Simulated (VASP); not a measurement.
# Lattice of CrB2, functional by functional, part 2 of 3

Which functional gives which lattice for CrB2? The starting structure is a measured crystal structure from the Crystallography Open Database. The first relaxation on each setting starts from this cell expanded by 3 % in volume.

VASP 6.6.1.

Results so far: PBEsol 7.40 Å³ an atom; LDA 7.16 Å³ an atom.

**4. Relaxation with PBE**

Level of this step: PBE, spin-polarised from an antiferromagnetic start; plane waves and PAW (Cr_pv, B) (VASP).

PBE, the usual starting point, adds the gradient of the density. This run starts from the cell of an earlier relaxation, which isn't shown; the restart sets up the plane waves anew.

Input file INCAR:

```
SYSTEM = CrB2
PREC = Accurate
ENCUT = 450
EDIFF = 1E-06
NELM = 100
ISMEAR = 0
SIGMA = 0.05
LREAL = .FALSE.
ALGO = Normal
GGA = PE
NBANDS = 27
ISPIN = 2
MAGMOM = 3 -3 0 0 0 0
LASPH = .TRUE.
LMAXMIX = 4
LORBIT = 11
LWAVE = .FALSE.
LCHARG = .FALSE.
KPAR = 8
IBRION = 2
NSW = 50
ISIF = 3
EDIFFG = -0.006
```

Input file POSCAR:

```
CrB2
1.0
    3.0022974468      0.0000000000      0.0000000000
   -1.5011487235      2.6000658587      0.0000000000
    0.0000000000      0.0000000000      5.8749704331
Cr B
2 4
Direct
    0.0000000000      0.0000000000      0.0000000000
    0.0000000000      0.0000000000      0.5000000000
    0.6666666667      0.3333333333      0.2500000000
    0.6666666667      0.3333333333      0.7500000000
    0.3333333333      0.6666666667      0.2500000000
    0.3333333333      0.6666666667      0.7500000000
```

Input file KPOINTS:

```
Automatic mesh
0
Gamma
12 12 6
0 0 0
```

PAW data sets: Cr_pv and B (PBE family, release 64).

On the command line:

```console
mpirun -np 8 vasp_std
```

Log:

```text
[banner, memory and clock lines left out]
running    8 mpi-ranks, on    1 nodes
[...]
[... a notice as in an earlier step ...]

 LDA part: xc-table for (Slater+PW92), standard interpolation
 POSCAR, INCAR and KPOINTS ok, starting setup
[...]
entering main loop
       N       E                     dE             d eps       ncg     rms          rms(c)
DAV:   1     0.323161334634E+03    0.32316E+03   -0.17306E+04  8256   0.132E+03
DAV:   2    -0.377056473645E+02   -0.36087E+03   -0.34725E+03  8255   0.411E+02
DAV:   3    -0.579052639479E+02   -0.20200E+02   -0.19685E+02 10062   0.101E+02
DAV:   4    -0.583802983202E+02   -0.47503E+00   -0.47082E+00  9884   0.140E+01
[...]
DAV:  15    -0.479417345545E+02   -0.23722E-05   -0.10911E-04 10484   0.492E-02    0.160E-02
DAV:  16    -0.479417346742E+02   -0.11965E-06   -0.11566E-05  9348   0.170E-02    0.746E-03
DAV:  17    -0.479417348475E+02   -0.17336E-06   -0.10545E-06  5653   0.929E-03
   1 F= -.47941735E+02 E0= -.47938116E+02  d E =-.479417E+02  mag=     0.0000
[... from here on, the cycles between the ionic steps are left out ...]
   2 F= -.47941769E+02 E0= -.47938161E+02  d E =-.343163E-04  mag=     0.0000
   3 F= -.47941769E+02 E0= -.47938159E+02  d E =-.341762E-04  mag=     0.0000
   4 F= -.47941768E+02 E0= -.47938157E+02  d E =-.332288E-04  mag=    -0.0000
[...]
reached required accuracy - stopping structural energy minimisation
```

Run time: 32 s. Hardware: 8 MPI ranks of Intel Xeon 6975P-C (Granite Rapids), shared host; peak memory 2.1 GiB.

From OUTCAR (step 4):

```text
  Total        0.0320607      0.0320607     -0.0133832     -0.0000000      0.0000000     -0.0000000
  in kB        1.1209782      1.1209782     -0.4679342     -0.0000000      0.0000000     -0.0000000
  external PRESSURE =       0.5913407 kB  Pullay stress =       0.0000000 kB

 POSITION                                       TOTAL-FORCE (eV/Angst)
 -----------------------------------------------------------------------------------
      0.00000      0.00000      0.00000         0.000000      0.000000      0.000000
      0.00000      0.00000      2.93585         0.000000      0.000000     -0.000000
      1.50095      0.86657      1.46792         0.000000     -0.000000      0.000000
      1.50095      0.86657      4.40377         0.000000     -0.000000     -0.000000
     -0.00000      1.73315      1.46792        -0.000000      0.000000      0.000000
     -0.00000      1.73315      4.40377        -0.000000      0.000000     -0.000000
 -----------------------------------------------------------------------------------
    total drift:                               -0.000000      0.000000      0.000000

  FREE ENERGIE OF THE ION-ELECTRON SYSTEM (eV)
  ---------------------------------------------------
  free  energy   TOTEN  =       -47.9417680763 eV

  energy  without entropy=      -47.9345450449  energy(sigma->0) =      -47.93815656

 magnetization (x)
# of ion       s       p       d       tot
------------------------------------------
    1        0.011   0.011   1.416   1.438
    2       -0.011  -0.011  -1.416  -1.438
    3        0.000   0.000   0.000   0.000
    4        0.000   0.000   0.000   0.000
    5        0.000   0.000   0.000   0.000
    6        0.000   0.000   0.000   0.000
--------------------------------------------------
tot          0.000   0.000   0.000   0.000

[... 2 parts as in an earlier step ...]

[... 2 further parts left out ...]
[key lines of the parts left out:]
E-fermi :  10.6687
```

With PBE the relaxed cell holds 7.637 Å³ an atom, -2.30 % against the measured cell, with a = 3.002 Å and c = 2.936 Å. That is +3.14 % from PBEsol.

**5. Relaxation with PBEsol + D3(BJ)**

D3 with Becke-Johnson damping keeps a finite attraction at short range. This run starts from the cell of an earlier relaxation, which isn't shown; the restart sets up the plane waves anew.

INCAR: that of step 4 with these lines changed.

```diff
@@ -9,3 +9,4 @@
 ALGO = Normal
-GGA = PE
+GGA = PS
+IVDW = 12
 NBANDS = 27
```

POSCAR: that of step 4 with these lines changed.

```diff
@@ -2,5 +2,5 @@
 1.0
-    3.0022974468      0.0000000000      0.0000000000
-   -1.5011487235      2.6000658587      0.0000000000
-    0.0000000000      0.0000000000      5.8749704331
+    2.9669854832      0.0000000000      0.0000000000
+   -1.4834927416      2.5694848011      0.0000000000
+    0.0000000000      0.0000000000      5.6929689166
 Cr B
```

KPOINTS is that of step 4.

On the command line:

```console
mpirun -np 8 vasp_std
```

Log:

```text
[banner, memory and clock lines left out]
running    8 mpi-ranks, on    1 nodes
[...]
[... a notice as in an earlier step ...]

 [... a notice as in an earlier step ...]

 LDA part: xc-table for (Slater+PW92), standard interpolation
 POSCAR, INCAR and KPOINTS ok, starting setup
[...]
entering main loop
       N       E                     dE             d eps       ncg     rms          rms(c)
DAV:   1     0.327368938745E+03    0.32737E+03   -0.17285E+04  8232   0.134E+03
DAV:   2    -0.404444617459E+02   -0.36781E+03   -0.35391E+03  8254   0.417E+02
DAV:   3    -0.607551951906E+02   -0.20311E+02   -0.19776E+02  9868   0.103E+02
DAV:   4    -0.612353225123E+02   -0.48013E+00   -0.47440E+00  9813   0.142E+01
[...]
DAV:  15    -0.509095954153E+02   -0.37483E-04   -0.43353E-04 10515   0.854E-02    0.253E-02
DAV:  16    -0.509095994229E+02   -0.40076E-05   -0.10212E-04 10537   0.419E-02    0.110E-02
DAV:  17    -0.509095991363E+02    0.28661E-06   -0.39893E-06  7888   0.172E-02
   1 F= -.52702093E+02 E0= -.52699098E+02  d E =-.527021E+02  mag=    -0.0000
[...]
N       E                     dE             d eps       ncg     rms          rms(c)
DAV:   1    -0.509084664412E+02    0.11330E-02   -0.64488E-03  8897   0.875E-01    0.191E-01
DAV:   2    -0.509083462800E+02    0.12016E-03   -0.29774E-03  9296   0.587E-01    0.128E-01
DAV:   3    -0.509081487722E+02    0.19751E-03   -0.63485E-04  9312   0.276E-01    0.340E-02
DAV:   4    -0.509081405915E+02    0.81807E-05   -0.41976E-05  9121   0.341E-02    0.182E-02
DAV:   5    -0.509081384285E+02    0.21630E-05   -0.62448E-06  9835   0.252E-02    0.611E-03
DAV:   6    -0.509081384061E+02    0.22402E-07   -0.55513E-07  5388   0.543E-03
   2 F= -.52702122E+02 E0= -.52699112E+02  d E =-.287222E-04  mag=    -0.0000
 trial-energy change:   -0.000029  1 .order   -0.000019   -0.000045    0.000007
 step:   0.9350(harm=  0.8651)  dis= 0.00000  next Energy=   -52.702122 (dE=-0.289E-04)
 reached required accuracy - stopping structural energy minimisation
```

It took 21 s on 8 MPI ranks; peak memory 2.2 GiB; 2.6 min of CPU time.

From OUTCAR (step 5):

```text
 Edisp (eV)   -1.79249

 Edisp (eV)   -1.79398

  Total       0.02809     0.02809    -0.00007     0.00000     0.00000     0.00000
  in kB       1.03778     1.03778    -0.00245     0.00000     0.00000     0.00000
  external pressure =        0.69 kB  Pullay stress =        0.00 kB

 POSITION                                       TOTAL-FORCE (eV/Angst)
 -----------------------------------------------------------------------------------
      1.48331      2.56916      0.00000        -0.000000      0.000000      0.000000
      1.48331      2.56916      2.84486        -0.000000      0.000000      0.000000
      1.48331      0.85639      1.42243        -0.000000      0.000000     -0.000000
      1.48331      0.85639      4.26728        -0.000000     -0.000000     -0.000000
     -0.00000      1.71278      1.42243         0.000000     -0.000000      0.000000
     -0.00000      1.71278      4.26728         0.000000     -0.000000     -0.000000
 -----------------------------------------------------------------------------------
    total drift:                                0.000000     -0.000000     -0.000000

  FREE ENERGIE OF THE ION-ELECTRON SYSTEM (eV)
  ---------------------------------------------------
  free  energy   TOTEN  =       -52.7021220984 eV

  energy  without entropy=      -52.6961014560  energy(sigma->0) =      -52.69911178

 magnetization (x)
# of ion       s       p       d       tot
------------------------------------------
    1        0.007   0.008   1.006   1.021
    2       -0.007  -0.008  -1.006  -1.021
    3        0.000   0.000   0.000   0.000
    4        0.000   0.000   0.000   0.000
    5        0.000   0.000   0.000   0.000
    6        0.000   0.000   0.000   0.000
--------------------------------------------------
tot          0.000   0.000   0.000   0.000

[... 2 parts as in an earlier step ...]

[... 2 further parts left out ...]
[key lines of the parts left out:]
E-fermi :  11.4604
```

With PBEsol + D3(BJ) the relaxed cell holds 7.228 Å³ an atom, -7.54 % against the measured cell, with a = 2.967 Å and c = 2.845 Å. That is -2.39 % from PBEsol.

**6. Relaxation with r2SCAN**

r2SCAN adds the kinetic-energy density, costs more than a GGA and is run with LASPH. This run starts from the cell of an earlier relaxation, which isn't shown; the restart sets up the plane waves anew.

INCAR: that of step 5 with these lines changed.

```diff
@@ -9,4 +9,4 @@
 ALGO = Normal
-GGA = PS
-IVDW = 12
+METAGGA = R2SCAN
+LASPH = .TRUE.
 NBANDS = 27
@@ -14,3 +14,2 @@
 MAGMOM = 3 -3 0 0 0 0
-LASPH = .TRUE.
 LMAXMIX = 4
```

POSCAR: that of step 5 with these lines changed.

```diff
@@ -2,5 +2,5 @@
 1.0
-    2.9669854832      0.0000000000      0.0000000000
-   -1.4834927416      2.5694848011      0.0000000000
-    0.0000000000      0.0000000000      5.6929689166
+    3.0099743662      0.0000000000      0.0000000000
+   -1.5049871832      2.6067142659      0.0000000000
+    0.0000000000      0.0000000000      6.0216362443
 Cr B
```

KPOINTS is that of step 5.

On the command line:

```console
mpirun -np 8 vasp_std
```

Log:

```text
[banner, memory and clock lines left out]
running    8 mpi-ranks, on    1 nodes
[...]
[... a notice as in an earlier step ...]

 [... a notice as in an earlier step ...]

 LDA part: xc-table for (None), standard interpolation
 POSCAR, INCAR and KPOINTS ok, starting setup
[...]
entering main loop
       N       E                     dE             d eps       ncg     rms          rms(c)
DAV:   1     0.315797570971E+03    0.31580E+03   -0.17882E+04  8232   0.136E+03
DAV:   2    -0.556648979378E+02   -0.37146E+03   -0.35771E+03  8235   0.422E+02
DAV:   3    -0.766021162752E+02   -0.20937E+02   -0.20382E+02 10102   0.105E+02
DAV:   4    -0.770973486433E+02   -0.49523E+00   -0.49184E+00 10083   0.147E+01
[...]
DAV:  17    -0.615311111692E+02    0.59487E-05   -0.20008E-06  6814   0.104E-02    0.314E-03
DAV:  18    -0.615311098645E+02    0.13047E-05   -0.28305E-07  5229   0.392E-03    0.146E-03
DAV:  19    -0.615311100910E+02   -0.22651E-06   -0.10986E-07  5184   0.240E-03
   1 F= -.61531110E+02 E0= -.61529777E+02  d E =-.615311E+02  mag=     0.0000
[...]
reached required accuracy - stopping structural energy minimisation
```

It took 44 s on 8 MPI ranks; peak memory 2.1 GiB.

Parts of OUTCAR (step 6):

```text
  Total        0.0054293      0.0054293     -0.0289902     -0.0000000     -0.0000000      0.0000000
  in kB        0.1841142      0.1841142     -0.9830855     -0.0000000     -0.0000000      0.0000000
  external PRESSURE =      -0.2049524 kB  Pullay stress =       0.0000000 kB

 POSITION                                       TOTAL-FORCE (eV/Angst)
 -----------------------------------------------------------------------------------
      0.00000      0.00000      0.00000         0.000000     -0.000000     -0.000000
      0.00000      0.00000      3.01082         0.000000     -0.000000      0.000000
      1.50499      0.86890      1.50541         0.000000     -0.000000     -0.000000
      1.50499      0.86890      4.51623         0.000000     -0.000000     -0.000000
     -0.00000      1.73781      1.50541        -0.000000      0.000000     -0.000000
     -0.00000      1.73781      4.51623        -0.000000      0.000000      0.000000
 -----------------------------------------------------------------------------------
    total drift:                               -0.000000      0.000000      0.000000

  FREE ENERGIE OF THE ION-ELECTRON SYSTEM (eV)
  ---------------------------------------------------
  free  energy   TOTEN  =       -61.5311100910 eV

  energy  without entropy=      -61.5284443839  energy(sigma->0) =      -61.52977724

 magnetization (x)
# of ion       s       p       d       tot
------------------------------------------
    1        0.040   0.023   2.260   2.323
    2       -0.040  -0.023  -2.260  -2.323
    3        0.000   0.000   0.000   0.000
    4        0.000   0.000   0.000   0.000
    5        0.000   0.000   0.000   0.000
    6        0.000   0.000   0.000   0.000
--------------------------------------------------
tot          0.000   0.000   0.000   0.000

[... 2 parts as in an earlier step ...]

[... 2 further parts left out ...]
[key lines of the parts left out:]
E-fermi :  10.0230
```

With r2SCAN the relaxed cell holds 7.874 Å³ an atom, +0.73 % against the measured cell, with a = 3.010 Å and c = 3.011 Å. That is +6.35 % from PBEsol.

**7. Relaxation with PBEsol+U (Cr d 3.7 eV)**

The U is chosen by hand, not computed for this crystal, and pushes the named shell towards whole occupations. This run starts from the cell of an earlier relaxation, which isn't shown; the restart sets up the plane waves anew.

INCAR: that of step 6 with these lines changed.

```diff
@@ -9,4 +9,3 @@
 ALGO = Normal
-METAGGA = R2SCAN
-LASPH = .TRUE.
+GGA = PS
 NBANDS = 27
@@ -14,2 +13,9 @@
 MAGMOM = 3 -3 0 0 0 0
+LDAU = .TRUE.
+LDAUTYPE = 2
+LDAUL = 2 -1
+LDAUU = 3.7 0
+LDAUJ = 0 0
+LDAUPRINT = 1
+LASPH = .TRUE.
 LMAXMIX = 4
```

POSCAR: that of step 6 with these lines changed.

```diff
@@ -2,5 +2,5 @@
 1.0
-    3.0099743662      0.0000000000      0.0000000000
-   -1.5049871832      2.6067142659      0.0000000000
-    0.0000000000      0.0000000000      6.0216362443
+    3.0262869514      0.0000000000      0.0000000000
+   -1.5131434758      2.6208413791      0.0000000000
+    0.0000000000      0.0000000000      6.2307579000
 Cr B
```

KPOINTS is that of step 6.

On the command line:

```console
mpirun -np 8 vasp_std
```

Log:

```text
[... set-up lines as in an earlier step ...]
 entering main loop
       N       E                     dE             d eps       ncg     rms          rms(c)
DAV:   1     0.324939924019E+03    0.32494E+03   -0.17386E+04  8264   0.130E+03
DAV:   2    -0.325776589906E+02   -0.35752E+03   -0.34409E+03  8267   0.404E+02
DAV:   3    -0.530768212169E+02   -0.20499E+02   -0.19950E+02 10272   0.100E+02
DAV:   4    -0.535652270886E+02   -0.48841E+00   -0.48453E+00  9957   0.142E+01
[...]
DAV:  15    -0.440558391557E+02   -0.32016E-05   -0.20810E-05 10201   0.427E-02    0.999E-03
DAV:  16    -0.440558403051E+02   -0.11494E-05   -0.37985E-06  8976   0.135E-02    0.689E-03
DAV:  17    -0.440558401244E+02    0.18075E-06   -0.12018E-06  5822   0.116E-02
   1 F= -.44055840E+02 E0= -.44054949E+02  d E =-.440558E+02  mag=     0.0000
[...]
N       E                     dE             d eps       ncg     rms          rms(c)
DAV:   1    -0.440561845079E+02   -0.34420E-03   -0.51096E-03  8799   0.832E-01    0.174E-01
DAV:   2    -0.440559136776E+02    0.27083E-03   -0.23167E-03 10106   0.572E-01    0.141E-01
DAV:   3    -0.440558552227E+02    0.58455E-04   -0.25843E-04 10059   0.183E-01    0.286E-02
DAV:   4    -0.440558501645E+02    0.50582E-05   -0.27704E-05 10399   0.368E-02    0.164E-02
DAV:   5    -0.440558490847E+02    0.10798E-05   -0.58247E-06  9339   0.178E-02    0.715E-03
DAV:   6    -0.440558493094E+02   -0.22472E-06   -0.33632E-07  5037   0.507E-03
   2 F= -.44055849E+02 E0= -.44054961E+02  d E =-.918505E-05  mag=    -0.0000
 trial-energy change:   -0.000009  1 .order   -0.000003   -0.000032    0.000026
 step:   0.6903(harm=  0.5545)  dis= 0.00000  next Energy=   -44.055853 (dE=-0.130E-04)
 reached required accuracy - stopping structural energy minimisation
```

It took 21 s on 8 MPI ranks; peak memory 2.3 GiB; 2.5 min of CPU time.

Parts of OUTCAR (step 7):

```text
  Total       -0.0342046     -0.0342046     -0.0173447      0.0000000      0.0000000     -0.0000000
  in kB       -1.1080582     -1.1080582     -0.5618832      0.0000000      0.0000000     -0.0000000
  external PRESSURE =      -0.9259999 kB  Pullay stress =       0.0000000 kB

 POSITION                                       TOTAL-FORCE (eV/Angst)
 -----------------------------------------------------------------------------------
     -0.00000     -0.00000      6.23125         0.000000      0.000000     -0.000000
     -0.00000     -0.00000      3.11563         0.000000      0.000000     -0.000000
      1.51368      0.87392      1.55781        -0.000000      0.000000      0.000000
      1.51368      0.87392      4.67344        -0.000000      0.000000      0.000000
     -0.00000      1.74784      1.55781         0.000000     -0.000000     -0.000000
     -0.00000      1.74784      4.67344         0.000000     -0.000000     -0.000000
 -----------------------------------------------------------------------------------
    total drift:                               -0.000000      0.000000      0.000000

  FREE ENERGIE OF THE ION-ELECTRON SYSTEM (eV)
  ---------------------------------------------------
  free  energy   TOTEN  =       -44.0558493094 eV

  energy  without entropy=      -44.0540733373  energy(sigma->0) =      -44.05496132

 magnetization (x)
# of ion       s       p       d       tot
------------------------------------------
    1        0.018   0.025   2.917   2.959
    2       -0.018  -0.025  -2.917  -2.959
    3        0.000   0.000   0.000   0.000
    4        0.000   0.000   0.000   0.000
    5        0.000   0.000   0.000   0.000
    6        0.000   0.000   0.000   0.000
--------------------------------------------------
tot          0.000   0.000   0.000   0.000

[... 2 parts as in an earlier step ...]

[... 2 further parts left out ...]
[key lines of the parts left out:]
E-fermi :   9.2792
```

With PBEsol+U (Cr d 3.7 eV) the relaxed cell holds 8.243 Å³ an atom, +5.44 % against the measured cell, with a = 3.027 Å and c = 3.116 Å. That is +11.33 % from PBEsol.

[end of part 2 of 3]

[Lines on the potential files, build, host, timing and source positions are cut from VASP's logs without a mark.]

[Logs are printed without paths, hosts, clocks, repeated set-up lines and the standing remarks that a program may print on its own settings, such as how far it seeks lower states.]

[Hosts, paths, dates, database ids (printed as entryN), source tags and the programs' standing remarks are cut or masked in the printed files.]
